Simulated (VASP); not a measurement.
# LiRh (P-6m2) in VASP: notebook, part 2 of 2

VASP 6.6.1. Earlier steps stand in the parts before.

## Step 3: Single point, PBEsol (biaxial strain in the a-b plane: -6.0 %, then relaxed in part)

The input, INCAR:

```
SYSTEM = LiRh
ALGO     = Normal         ! electronic algorithm
EDIFF    = 1E-7           ! SCF threshold, eV
ENCUT    = 520            ! plane-wave cutoff, eV
GGA      = PS             ! functional
ISIF     = 2              ! what is computed and relaxed
ISMEAR   = 0              ! smearing method
LASPH    = .True.         ! aspherical terms in the spheres
LCHARG   = .False.        ! write CHGCAR
LREAL    = .False.        ! projectors in reciprocal space
LWAVE    = .False.        ! write WAVECAR
NBANDS   = 16             ! bands
NELM     = 80             ! most SCF steps
PREC     = Accurate       ! precision mode
SIGMA    = 0.1            ! smearing width, eV
```

The input, KPOINTS:

```
k-points
0
Gamma
  18 18 10
  0 0 0
```

The input, POSCAR:

```
LiRh
1.0
    2.4681180030      0.0000000000      0.0000000000
   -1.2340590015      2.1374528902      0.0000000000
    0.0000000000      0.0000000000      4.3889951810
Li Rh
1 1
Direct
    0.0000000000      0.0000000000      0.5000000000
    0.6666666667      0.3333333333      0.0000000000
```

Potentials or basis: VASP PAW PBE potentials, release 64 (Li_sv, Rh_pv).

The run is started by

```console
cat potpaw_PBE.64/Li_sv/POTCAR potpaw_PBE.64/Rh_pv/POTCAR > POTCAR
mpirun -np 1 vasp_std > vasp.out
```

OUTCAR:

```text
SYSTEM = LiRh
   EDIFF = 1E-7
   ENCUT = 520
   GGA = PS
   ISIF = 2
   ISMEAR = 0
   LASPH = .True.
   LREAL = .False.
   NELM = 80
   PREC = Accurate

 ion  position               nearest neighbor table
   1  0.000  0.000  0.500-   2 2.62   2 2.62   2 2.62   2 2.62   2 2.62   2 2.62
   2  0.667  0.333  0.000-   1 2.62   1 2.62   1 2.62   1 2.62   1 2.62   1 2.62

  LATTYP: Found a hexagonal cell.
 ALAT       =     2.4681180030
 C/A-ratio  =     1.7782760693

  Lattice vectors:
[... 643 lines left out ...]

------------------------ aborting loop because EDIFF is reached ----------------------------------------

  FORCE on cell =-STRESS in cart. coord.  units (eV):
  Direction    XX          YY          ZZ          XY          YZ          ZX
  --------------------------------------------------------------------------------------
  -------------------------------------------------------------------------------------
  Total        5.6384108      5.6384108      0.0142522     -0.0000000      0.0000000      0.0000000
  in kB      390.1572847    390.1572847      0.9862019     -0.0000000      0.0000000      0.0000000
  external PRESSURE =     260.4335904 kB  Pullay stress =       0.0000000 kB

 VOLUME and BASIS-vectors are now :
 -----------------------------------------------------------------------------
  energy-cutoff  :      520.00
  volume of cell :       23.15
      direct lattice vectors                 reciprocal lattice vectors
     2.468118003  0.000000000  0.000000000     0.405167013  0.233923284  0.000000000
    -1.234059001  2.137452890  0.000000000     0.000000000  0.467846568  0.000000000
     0.000000000  0.000000000  4.388995181     0.000000000  0.000000000  0.227842583

 POSITION                                       TOTAL-FORCE (eV/Angst)
 -----------------------------------------------------------------------------------
      0.00000      0.00000      2.19450         0.000000      0.000000      0.000000
      1.23406      0.71248      0.00000        -0.000000      0.000000      0.000000
 -----------------------------------------------------------------------------------
    total drift:                               -0.000000      0.000000      0.000000

  FREE ENERGIE OF THE ION-ELECTRON SYSTEM (eV)
  ---------------------------------------------------
  free  energy   TOTEN  =       -10.0589152657 eV

  energy  without entropy=      -10.0541484063  energy(sigma->0) =      -10.05653184
```

OSZICAR:

```text
N       E                     dE             d eps       ncg     rms          rms(c)
DAV:   1     0.146297333770E+03    0.14630E+03   -0.10974E+04  7120   0.128E+03
DAV:   2    -0.590474776026E+01   -0.15220E+03   -0.14689E+03  8336   0.354E+02
DAV:   3    -0.107855933820E+02   -0.48808E+01   -0.48007E+01 11808   0.552E+01
DAV:   4    -0.108870727803E+02   -0.10148E+00   -0.10138E+00  7768   0.648E+00
DAV:   5    -0.108884723055E+02   -0.13995E-02   -0.13995E-02  9480   0.633E-01    0.132E+01
DAV:   6    -0.102217684009E+02    0.66670E+00   -0.36898E+00  8424   0.228E+01    0.365E+00
DAV:   7    -0.100771375263E+02    0.14463E+00   -0.35505E-01  8152   0.610E+00    0.272E+00
DAV:   8    -0.100593572977E+02    0.17780E-01   -0.20747E-02  9440   0.129E+00    0.393E-01
DAV:   9    -0.100588607564E+02    0.49654E-03   -0.25044E-03  8144   0.449E-01    0.117E-01
DAV:  10    -0.100589158279E+02   -0.55072E-04   -0.21283E-04  8328   0.160E-01    0.946E-03
DAV:  11    -0.100589156021E+02    0.22588E-06   -0.68084E-06  9656   0.243E-02    0.321E-03
DAV:  12    -0.100589153638E+02    0.23827E-06   -0.95154E-07  7872   0.854E-03    0.777E-04
DAV:  13    -0.100589152657E+02    0.98086E-07   -0.37667E-08  7360   0.168E-03
   1 F= -.10058915E+02 E0= -.10056532E+02  d E =-.476686E-02
```

It took 73 s on 1 thread of Intel Xeon 8259CL, shared host; peak memory 0.19 GiB.

What came out:

| Quantity | Value |
| --- | --- |
| Free energy | -10.0589 eV |
| Band gap on the k mesh | zero (bands 9 and 10 overlap by 2.01 eV) |

Caveat: the cell differs from its parent crystal (biaxial strain in the a-b plane: -6.0 %, then relaxed in part); the cutoff is under 1.25 times the usual one of these potentials, so pressure, stress and relaxed cells hold a basis-set (Pulay) error; the PAW data sets were made with another functional, which shifts forces and pressure a little.

## Step 4: Single point, PBEsol (biaxial strain in the a-b plane: -6.0 %)

The input, INCAR:

```
SYSTEM = LiRh
PREC = Accurate
ENCUT = 520
EDIFF = 1E-6
ISMEAR = 0
SIGMA = 0.1
LREAL = .False.
LASPH = .True.
NELM = 80
ALGO = Fast
ISIF = 2
LWAVE = .False.
LCHARG = .False.
GGA = PS
NBANDS = 16
```

The input, KPOINTS:

```
Automatic mesh
0
Gamma
  18 18 10
  0 0 0
```

POSCAR: that of step 3 with these lines changed.

```diff
@@ -4,3 +4,3 @@
    -1.2340590015      2.1374528902      0.0000000000
-    0.0000000000      0.0000000000      4.3889951810
+    0.0000000000      0.0000000000      4.4817318663
 Li Rh
```

The run is started by

```console
cat potpaw_PBE.64/Li_sv/POTCAR potpaw_PBE.64/Rh_pv/POTCAR > POTCAR
mpirun -np 1 vasp_std > vasp.out
```

Wall time 83 s (1 thread of Intel Xeon 8259CL, shared host); peak memory 0.2 GiB.

The run converged. Its results:

```
Free energy            : -10.0522 eV
Band gap on the k mesh : zero (bands 9 and 10 overlap by 1.98 eV)
```

Levels at points of the mesh, in eV from the Fermi level:
```tsv
k point	band 6	band 7	band 8	band 9	band 10	band 11	band 12	band 13
(0.00, 0.00, 0.00)	-4.77	-2.86	-2.86	-0.68	0.41	0.41	6.52	18.08
(0.50, 0.00, 0.00)	-4.86	-2.36	-0.58	1.66	2.17	5.00	7.62	10.57
(0.00, 0.00, 0.50)	-3.84	-2.86	-2.86	-2.86	0.39	0.39	10.54	13.49
(0.50, 0.00, 0.50)	-4.94	-1.15	-0.63	1.26	2.17	2.61	8.69	9.64
```

Caveat: the cell differs from its parent crystal (biaxial strain in the a-b plane: -6.0 %); the cutoff is under 1.25 times the usual one of these potentials, so pressure, stress and relaxed cells hold a basis-set (Pulay) error; the PAW data sets were made with another functional, which shifts forces and pressure a little.

## Step 5: Single point, PBEsol (biaxial strain in the a-b plane: -4.0 %, then relaxed in part)

The input, INCAR:

```
PREC     = Accurate       # precision mode
ENCUT    = 520            # plane-wave cutoff, eV
EDIFF    = 1E-7           # SCF threshold, eV
ISMEAR   = 0              # smearing method
SIGMA    = 0.1            # smearing width, eV
LREAL    = F              # projectors in reciprocal space
LASPH    = T              # aspherical terms in the spheres
NELM     = 80             # most SCF steps
ALGO     = Normal         # electronic algorithm
ISIF     = 2              # what is computed and relaxed
LWAVE    = F              # write WAVECAR
LCHARG   = T              # write CHGCAR
GGA      = PS             # functional
LELF     = T              # ELF
LVHAR    = T            
NBANDS   = 16             # bands
```

The input, KPOINTS:

```
Automatic mesh
0
Gamma
  18 18 10
```

The input, POSCAR:

```
LiRh
1.0
    2.5206311520      0.0000000000      0.0000000000
   -1.2603155760      2.1829306112      0.0000000000
    0.0000000000      0.0000000000      4.3714174411
Li Rh
1 1
Direct
    0.0000000000      0.0000000000      0.5000000000
    0.6666666667      0.3333333333      0.0000000000
```

The run is started by

```console
cat potpaw_PBE.64/Li_sv/POTCAR potpaw_PBE.64/Rh_pv/POTCAR > POTCAR
mpirun -np 1 vasp_std > vasp.out
```

It took 75 s on 1 thread of Intel Xeon 8259CL, shared host; peak memory 0.21 GiB.

Results (log left out):

| Quantity | Value |
| --- | --- |
| Free energy | -10.2485 eV |
| Band gap on the k mesh | zero (bands 9 and 10 overlap by 1.97 eV) |

Levels at points of the mesh, in eV from the Fermi level:
| k point | band 6 | band 7 | band 8 | band 9 | band 10 | band 11 | band 12 | band 13 |
| --- | --- | --- | --- | --- | --- | --- | --- | --- |
| (0.00, 0.00, 0.00) | -4.38 | -2.60 | -2.60 | -0.08 | 0.37 | 0.37 | 7.26 | 17.97 |
| (0.50, 0.00, 0.00) | -4.44 | -2.27 | -0.52 | 1.65 | 1.98 | 5.15 | 7.93 | 10.64 |
| (0.00, 0.00, 0.50) | -3.31 | -2.59 | -2.59 | -2.50 | 0.35 | 0.35 | 11.41 | 14.49 |
| (0.50, 0.00, 0.50) | -4.55 | -0.98 | -0.59 | 1.51 | 1.98 | 2.55 | 8.88 | 9.38 |

Caveat: the cell differs from its parent crystal (biaxial strain in the a-b plane: -4.0 %, then relaxed in part); the cutoff is under 1.25 times the usual one of these potentials, so pressure, stress and relaxed cells hold a basis-set (Pulay) error; the PAW data sets were made with another functional, which shifts forces and pressure a little.

## Step 6: Overview

| task | cell | cutoff (eV) | gap on the mesh (eV) |
| --- | --- | --- | --- |
| relaxation of shape and atoms at fixed volume | relaxed from a = 2.694, b = 2.694, c = 4.520 Å, angles 90.0, 90.0, 120.0°, 2 atoms | 600 | none |
| single point | a = 2.468, b = 2.468, c = 4.389 Å, angles 90.0, 90.0, 120.0°, 2 atoms | 520 | none |
| single point | a = 2.468, b = 2.468, c = 4.482 Å, angles 90.0, 90.0, 120.0°, 2 atoms | 520 | none |
| single point | a = 2.521, b = 2.521, c = 4.371 Å, angles 90.0, 90.0, 120.0°, 2 atoms | 520 | none |

Alike in all rows: level PBEsol; potentials or basis VASP PAW PBE potentials, release 64 (Li_sv, Rh_pv); no spin polarisation; k mesh 18 × 18 × 10; smearing gaussian 0.1 eV.

Caveats: the cutoff is under 1.25 times the usual one of these potentials, so pressure, stress and relaxed cells hold a basis-set (Pulay) error; the PAW data sets were made with another functional, which shifts forces and pressure a little.

Total energies depend on the potentials used, so only differences within one code and one set of settings carry meaning.
